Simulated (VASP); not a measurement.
## ZnPt: electric field gradients with PBEsol

ZnPt:

```xyz
2
Lattice="2.8735 0.0000 0.0000 0.0000 2.8735 0.0000 0.0000 0.0000 3.5217" Properties=species:S:1:pos:R:3 pbc="T T T"
Zn    1.4368    1.4368    1.7608
Pt    0.0000    0.0000    0.0000
```

```
Program                : VASP 6.6.1
Task                   : electric field gradients
Functional             : PBEsol
Potentials or basis    : VASP PAW PBE potentials, release 64 (Zn, Pt)
Cutoff                 : 520 eV
k mesh                 : 11 × 11 × 9
Occupations            : fermi-dirac, width 0.05 eV
Spin                   : no spin polarisation
Dipole correction      : no
Further INCAR settings : ALGO = Normal; EDIFF = 1e-08; NBANDS = 18
```

```json
{"Pressure": "-7.2 GPa", "Band gap on the k mesh": "zero (bands 11 and 12 overlap by 4.16 eV)", "Largest electric field gradient by atom": "Zn -19.8; Pt +182.6 V/Å²"}
```

Stress tensor (GPa, compression positive):
```
-7.23  0.00  0.00
 0.00 -7.23  0.00
 0.00  0.00 -7.03
```

Levels at points of the mesh, in eV from the Fermi level:
| k point | band 7 | band 8 | band 9 | band 10 | band 11 | band 12 | band 13 | band 14 | band 15 | band 16 |
| --- | --- | --- | --- | --- | --- | --- | --- | --- | --- | --- |
| (0.00, 0.00, 0.00) | -4.45 | -3.85 | -1.42 | -1.42 | -0.85 | 2.50 | 8.39 | 8.39 | 8.82 | 15.12 |

Electric field gradients, principal values (V/Å²):
| atom | least | middle | greatest (by size) |
| --- | --- | --- | --- |
| 1 Zn | 9.922 | 9.922 | -19.843 |
| 2 Pt | -91.310 | -91.310 | 182.621 |

Wall time 40 s on 1 thread of Intel(R) Xeon(R) Platinum 8175M CPU @ 2.50GHz (Skylake/Cascade Lake), on a shared host, peak memory 0.19 GiB.

Caveat: the cell stands under tension; without QUAD_EFG the Cq values of the log hold for a quadrupole moment of 1 mb, not for the nuclei; the PAW data sets were made with another functional, which shifts forces and pressure a little; spin-orbit coupling is left out, which moves the levels of the heavy elements.
